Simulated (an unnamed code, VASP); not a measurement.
# Cross-check of B2O3 between VASP and the unnamed code

One calculation is typed for both programs; each brings its own data sets. How far apart do they land? The two relaxations start from unlike cells of this crystal (the structure described is the unnamed code's start), so only their ends are compared.

Method: plane waves, with VASP 6.6.1 beside it; PBE, in the unnamed code.

## (1) The structure

It takes space group P3_1 (No. 144, trigonal). Conventional cell: a = 4.336 Å, b = 4.336 Å, c = 8.340 Å, α = 90.00°, β = 90.00°, γ = 120.00°. O has 2 B at 1.34 to 1.38 Å nearest. Nearest to O lie 2 B at 1.37 to 1.40 Å. Nearest to O lie 2 B at 1.34 to 1.40 Å. B has 3 O at 1.34 to 1.40 Å nearest. Nearest to B lie 3 O at 1.34 to 1.40 Å. Farther neighbours and most contacts between anions are not listed.

## (2) VASP: relaxation of cell and atoms, PBE

The relaxed volume is the usual yardstick between codes: in a stiff, nearly cubic crystal its relative difference is about their pressure difference at one cell divided by the bulk modulus.

Lines of VASP's logs that name or quote its potential files are left out.

INCAR reads:

```
SYSTEM = B2O3
PREC = Accurate
ENCUT = 600
EDIFF = 1E-07
NELM = 120
ISMEAR = -1
SIGMA = 0.05
LREAL = .FALSE.
ALGO = Normal
GGA = PE
NBANDS = 51
LORBIT = 11
LWAVE = .FALSE.
LCHARG = .FALSE.
ISIF = 3
IBRION = 2
NSW = 80
EDIFFG = -0.005
LASPH = .TRUE.
GGA_COMPAT = .FALSE.
NELMIN = 4
EFERMI = MIDGAP
KPAR = 4
```

POSCAR reads:

```
B2O3
1.0
    4.4007761815     -0.0000000033      0.0000000000
   -2.2003880879      3.8111840279      0.0000000000
    0.0000000000      0.0000000000      8.8081709831
O B
9 6
Direct
    0.1784010802      0.0001031448      0.5374981245
    0.8217020186      0.8215989241      0.2041647912
    0.9998968595      0.1782979857      0.8708314579
    0.4661380411      0.8754255929      0.7416939805
    0.4092875059      0.5338619632      0.4083606472
    0.1245744114      0.5907124984      0.0750273139
    0.8754583135      0.4661478187      0.6665685403
    0.5906894591      0.1245416908      0.3332352069
    0.5338521856      0.4093105452      0.9999018736
    0.7809138935      0.1841290681      0.7615729248
    0.4032151287      0.2190861108      0.4282395915
    0.8158709362      0.5967848756      0.0949062581
    0.1841488477      0.7809691913      0.6466997885
    0.5968202977      0.8158511566      0.3133664551
    0.2190308130      0.4031797066      0.9800331218
```

KPOINTS reads:

```
Automatic mesh
0
Gamma
5 5 2
0 0 0
```

PAW data sets: O and B (PBE family, release 64).

Run with:

```console
> mpirun -np 4 vasp_std
```

Numbers of over 12 decimals in the logs are rounded to 6 here.

The program printed:

```text
[banner, memory and clock lines left out]
running    4 mpi-ranks, on    1 nodes
 distrk:  each k-point on    1 cores,    4 groups
 distr:  one band on    1 cores,    1 groups

 POSCAR found type information on POSCAR O B
 POSCAR found :  2 types and      15 ions
 LDA part: xc-table for (Slater+PW92), standard interpolation
 POSCAR, INCAR and KPOINTS ok, starting setup
 FFT: planning ... GRIDC
 FFT: planning ... GRID_SOFT
 FFT: planning ... GRID
 WAVECAR not read
 entering main loop
       N       E                     dE             d eps       ncg     rms          rms(c)
DAV:   1     0.445657938173E+03    0.44566E+03   -0.42893E+04  1020   0.150E+03
DAV:   2    -0.101232979200E+03   -0.54689E+03   -0.53015E+03  1221   0.343E+02
DAV:   3    -0.130702340016E+03   -0.29469E+02   -0.29285E+02  1224   0.808E+01
DAV:   4    -0.131044503516E+03   -0.34216E+00   -0.34176E+00  1288   0.936E+00
DAV:   5    -0.131048522338E+03   -0.40188E-02   -0.40176E-02  1288   0.996E-01    0.217E+01
DAV:   6    -0.120903467855E+03    0.10145E+02   -0.34167E+01  1184   0.264E+01    0.804E+00
DAV:   7    -0.120658941331E+03    0.24453E+00   -0.82148E-01  1240   0.416E+00    0.484E+00
DAV:   8    -0.120585461341E+03    0.73480E-01   -0.44617E-01  1296   0.321E+00    0.535E-01
DAV:   9    -0.120581597935E+03    0.38634E-02   -0.23001E-02  1200   0.768E-01    0.226E-01
DAV:  10    -0.120582834054E+03   -0.12361E-02   -0.49889E-03  1304   0.320E-01    0.802E-02
DAV:  11    -0.120583084482E+03   -0.25043E-03   -0.33776E-04  1224   0.106E-01    0.233E-02
DAV:  12    -0.120583128576E+03   -0.44094E-04   -0.47665E-05  1216   0.354E-02    0.109E-02
DAV:  13    -0.120583133870E+03   -0.52937E-05   -0.12467E-05  1200   0.243E-02    0.372E-03
DAV:  14    -0.120583133826E+03    0.43366E-07   -0.19008E-06  1256   0.922E-03    0.130E-03
DAV:  15    -0.120583134067E+03   -0.24044E-06   -0.68720E-07  1144   0.447E-03    0.108E-03
DAV:  16    -0.120583134079E+03   -0.11863E-07   -0.67510E-08   888   0.193E-03
   1 F= -.12058313E+03 E0= -.12058313E+03  d E =-.120583E+03
[... from here on, the cycles between the ionic steps are left out ...]
   2 F= -.12058315E+03 E0= -.12058315E+03  d E =-.178941E-04
   3 F= -.12058319E+03 E0= -.12058319E+03  d E =-.512105E-04
   6 F= -.12058324E+03 E0= -.12058324E+03  d E =-.173022E-04
   7 F= -.12058326E+03 E0= -.12058326E+03  d E =-.325673E-04
   8 F= -.12058327E+03 E0= -.12058327E+03  d E =-.125313E-04
   9 F= -.12058331E+03 E0= -.12058331E+03  d E =-.454298E-04
  10 F= -.12058335E+03 E0= -.12058335E+03  d E =-.907713E-04
  11 F= -.12058336E+03 E0= -.12058336E+03  d E =-.104243E-03
  12 F= -.12058337E+03 E0= -.12058337E+03  d E =-.114737E-03
  13 F= -.12058340E+03 E0= -.12058340E+03  d E =-.259447E-04
  14 F= -.12058340E+03 E0= -.12058340E+03  d E =-.265928E-04
  15 F= -.12058342E+03 E0= -.12058342E+03  d E =-.161185E-04
  16 F= -.12058344E+03 E0= -.12058344E+03  d E =-.398680E-04
 curvature:  -3.03 expect dE=-0.136E-03 dE for cont linesearch -0.391E-06
 trial: gam= 1.24722 g(F)=  0.250E-04 g(S)=  0.198E-04 ort = 0.344E-05 (trialstep = 0.392E+00)
 search vector abs. value=  0.197E-03
 bond charge predicted
       N       E                     dE             d eps       ncg     rms          rms(c)
DAV:   1    -0.120583447952E+03   -0.66863E-05   -0.66383E-03  1026   0.407E-01    0.168E-02
DAV:   2    -0.120583456379E+03   -0.84274E-05   -0.12752E-04  1200   0.533E-02    0.817E-03
DAV:   3    -0.120583455392E+03    0.98741E-06   -0.14864E-06  1320   0.726E-03    0.458E-03
DAV:   4    -0.120583455112E+03    0.28050E-06   -0.13022E-06  1256   0.671E-03    0.837E-04
DAV:   5    -0.120583455161E+03   -0.49671E-07   -0.23583E-07   936   0.238E-03
  17 F= -.12058346E+03 E0= -.12058346E+03  d E =-.138268E-04
 trial-energy change:   -0.000014  1 .order   -0.000014   -0.000019   -0.000009
 step:   0.7643(harm=  0.7643)  dis= 0.00070  next Energy=  -120.583460 (dE=-0.188E-04)
 reached required accuracy - stopping structural energy minimisation
```

Parts of OUTCAR (step 2):

```text
ion  position               nearest neighbor table
   1  0.178  0.000  0.537-  13 1.37  11 1.37
   2  0.822  0.822  0.204-  14 1.37  12 1.37
   3  1.000  0.178  0.871-  15 1.37  10 1.37
   4  0.466  0.875  0.742-  13 1.38  10 1.38
   5  0.409  0.534  0.408-  14 1.38  11 1.38
   6  0.125  0.591  0.075-  15 1.38  12 1.38
   7  0.875  0.466  0.667-  10 1.38  13 1.38
   8  0.591  0.125  0.333-  11 1.38  14 1.38
   9  0.534  0.409  1.000-  12 1.38  15 1.38
  10  0.781  0.184  0.762-   3 1.37   7 1.38   4 1.38
  11  0.403  0.219  0.428-   1 1.37   8 1.38   5 1.38
  12  0.816  0.597  0.095-   2 1.37   9 1.38   6 1.38
  13  0.184  0.781  0.647-   1 1.37   4 1.38   7 1.38
  14  0.597  0.816  0.313-   2 1.37   5 1.38   8 1.38
  15  0.219  0.403  0.980-   3 1.37   6 1.38   9 1.38

  LATTYP: Found a hexagonal cell.
 ALAT       =     4.4007761815
 C/A-ratio  =     2.0015039665

 Subroutine GETGRP returns: Found  3 space group operations
 (whereof  1 operations were pure point group operations)

The static configuration has the point symmetry C_1 .
 The point group associated with its full space group is C_3 .

 Found     10 irreducible k-points:

   k-points           NKPTS =     10   k-points in BZ     NKDIM =     10   number of bands    NBANDS=     51

   dimension x,y,z NGX =    36 NGY =   36 NGZ =   70
   dimension x,y,z NGXF=    72 NGYF=   72 NGZF=  140

   ENCUT  =  600.0 eV  44.10 Ry    6.64 a.u.   8.79  8.79 17.59*2*pi/ulx,y,z

   NELECT =      72.0000    total number of electrons

 k-points in reciprocal lattice and weights: Automatic mesh
   0.00000000  0.00000000  0.00000000       0.020
   0.20000000  0.00000000  0.00000000       0.120
   0.40000000  0.00000000  0.00000000       0.120
   0.20000000  0.20000000  0.00000000       0.120
   0.40000000  0.20000000  0.00000000       0.120
   0.00000000  0.00000000  0.50000000       0.020
   0.20000000  0.00000000  0.50000000       0.120
   0.40000000  0.00000000  0.50000000       0.120
   0.20000000  0.20000000  0.50000000       0.120
   0.40000000  0.20000000  0.50000000       0.120

 average (electrostatic) potential at core
       1 -74.0260       2 -74.0260       3 -74.0260       4 -73.9937       5 -73.9937
       6 -73.9937       7 -73.9940       8 -73.9939       9 -73.9940      10 -31.8003
      11 -31.8003      12 -31.8003      13 -31.8005      14 -31.8005      15 -31.8005

 E-fermi :   2.7000

 k-point     1 :       0.0000    0.0000    0.0000
  band No.  band energies     occupation
    ...
     32      -1.1247      2.00000
     33      -0.8346      2.00000
     34      -0.8256      2.00000
     35      -0.7858      2.00000
     36      -0.7858      2.00000
     37       5.9366      0.00000
     38       6.1136      0.00000
     39       6.1136      0.00000
     40       6.6893      0.00000
     41       9.0690      0.00000
    ...

 k-point     2 :       0.2000    0.0000    0.0000
  band No.  band energies     occupation
    ...
     32      -0.9813      2.00000
     33      -0.8981      2.00000
     34      -0.7868      2.00000
     35      -0.6955      2.00000
     36      -0.6480      2.00000
     37       6.0753      0.00000
     38       6.4094      0.00000
     39       6.5815      0.00000
     40       7.3422      0.00000
     41       9.0491      0.00000
    ...

 k-point     3 :       0.4000    0.0000    0.0000
  band No.  band energies     occupation
    ...
     32      -0.7463      2.00000
     33      -0.7220      2.00000
     34      -0.6551      2.00000
     35      -0.5493      2.00000
     36      -0.4897      2.00000
     37       6.2956      0.00000
     38       7.1622      0.00000
     39       7.5490      0.00000
     40       8.3786      0.00000
     41       8.6146      0.00000
    ...

  Total        0.0164477      0.0164477      0.0127725      0.0000000     -0.0000000      0.0000000
  in kB        0.1791547      0.1791547      0.1391229      0.0000001     -0.0000000      0.0000000
  external PRESSURE =       0.1658107 kB  Pullay stress =       0.0000000 kB

  energy-cutoff  :      600.00
  volume of cell :      147.09
      direct lattice vectors                 reciprocal lattice vectors
     4.398488591 -0.000000006 -0.000000000     0.227350823  0.131261056  0.000000000
    -2.199244290  3.809202917  0.000000000     0.000000000  0.262522114 -0.000000000
    -0.000000000  0.000000000  8.779120133     0.000000000 -0.000000000  0.113906631

 POSITION                                       TOTAL-FORCE (eV/Angst)
 -----------------------------------------------------------------------------------
     -1.41990      3.80897      4.71846        -0.001510      0.001072      0.000006
      1.80937      3.13439      1.79209         0.001683      0.000772      0.000006
     -0.38947      0.67505      7.64483        -0.000173     -0.001843      0.000006
      0.12243      3.33031      6.51419         0.001517     -0.004347     -0.001501
      0.62367      2.03802      3.58782        -0.004523      0.000860     -0.001501
     -0.74610      2.25008      0.66145         0.003007      0.003487     -0.001501
      2.82279      1.77110      5.84931        -0.001789      0.000667      0.001995
      2.32166      0.47904      2.92294         0.001472      0.001216      0.001995
      1.45328      1.55906      8.77568         0.000317     -0.001883      0.001995
      3.02878      0.69714      6.68665        -0.000828     -0.003583     -0.002713
      1.28859      0.83764      3.76027        -0.002689      0.002508     -0.002713
      2.28036      2.27443      0.83390         0.003517      0.001074     -0.002713
     -0.91056      2.97133      5.67685        -0.002671      0.001265      0.002214
      0.82928      3.11210      2.75048         0.002431      0.001681      0.002214
      0.08127      1.53497      8.60322         0.000240     -0.002946      0.002214
 -----------------------------------------------------------------------------------
    total drift:                                0.000701     -0.000607      0.000029

  FREE ENERGIE OF THE ION-ELECTRON SYSTEM (eV)
  ---------------------------------------------------
  free  energy   TOTEN  =      -120.5834551613 eV

  energy  without entropy=     -120.5834551613  energy(sigma->0) =     -120.58345516

 reached required accuracy - stopping structural energy minimisation

 total charge
# of ion       s       p       d       tot
------------------------------------------
    1        1.547   3.721   0.000   5.268
    2        1.547   3.721   0.000   5.268
    3        1.547   3.721   0.000   5.268
    4        1.548   3.702   0.000   5.251
    5        1.548   3.702   0.000   5.251
    6        1.548   3.702   0.000   5.251
    7        1.548   3.702   0.000   5.251
    8        1.548   3.702   0.000   5.251
    9        1.548   3.702   0.000   5.251
   10        0.716   1.402   0.000   2.119
   11        0.716   1.402   0.000   2.119
   12        0.716   1.402   0.000   2.119
   13        0.716   1.402   0.000   2.119
   14        0.716   1.402   0.000   2.119
   15        0.716   1.402   0.000   2.119
--------------------------------------------------
tot         18.228  41.791   0.000  60.020

[... 3 further parts left out ...]
```

CONTCAR:

```
B2O3
   1.00000000000000
     4.3984885906764895   -0.0000000057464475   -0.0000000000000000
    -2.1992442903695468    3.8092029172681108    0.0000000000000000
    -0.0000000000000000    0.0000000000000000    8.7791201325836408
  O               B
     9     6
Direct
     0.1771539131399401    0.9999379277988637    0.5374638880457087
     0.8227839686589211    0.8228460911600607    0.2041305547457117
     0.0000620765011334    0.1772160356410765    0.8707972214457146
     0.4649745542479771    0.8742796752112292    0.7420096991475731
     0.4093050750632496    0.5350254500520284    0.4086763658475689
     0.1257203290887699    0.5906949292367488    0.0753430325475719
     0.8742401683240454    0.4649517558937011    0.6662752498765908
     0.5907115414696510    0.1257598359759540    0.3329419164765918
     0.5350482484062971    0.4092884628303476    0.9996085831765950
     0.7801014017523743    0.1830136821547302    0.7616535879402837
     0.4029122345023533    0.2198986025476244    0.4283202546402864
     0.8169863221452691    0.5970877697976447    0.0949869212402877
     0.1830040639005387    0.7800401271589595    0.6466309335898429
     0.5970360173584180    0.8169959403994583    0.3132976001898441
     0.2199598771410468    0.4029639869415810    0.9799642668898400
```

The run keeps the 3 symmetry operations of its start, so it cannot find a distortion of lower symmetry.

(Continued in part 2 of 2.)

[Lines on the potential files, build, host, timing and source positions are cut from VASP's logs without a mark.]

[Logs are printed without paths, hosts, clocks, repeated set-up lines and the standing remarks that a program may print on its own settings, such as how far it seeks lower states.]

[Hosts, paths, dates, database ids (printed as entryN), source tags and the programs' standing remarks are cut or masked in the printed files.]

[VASP runs that did not converge can be left out without a line of their own.]
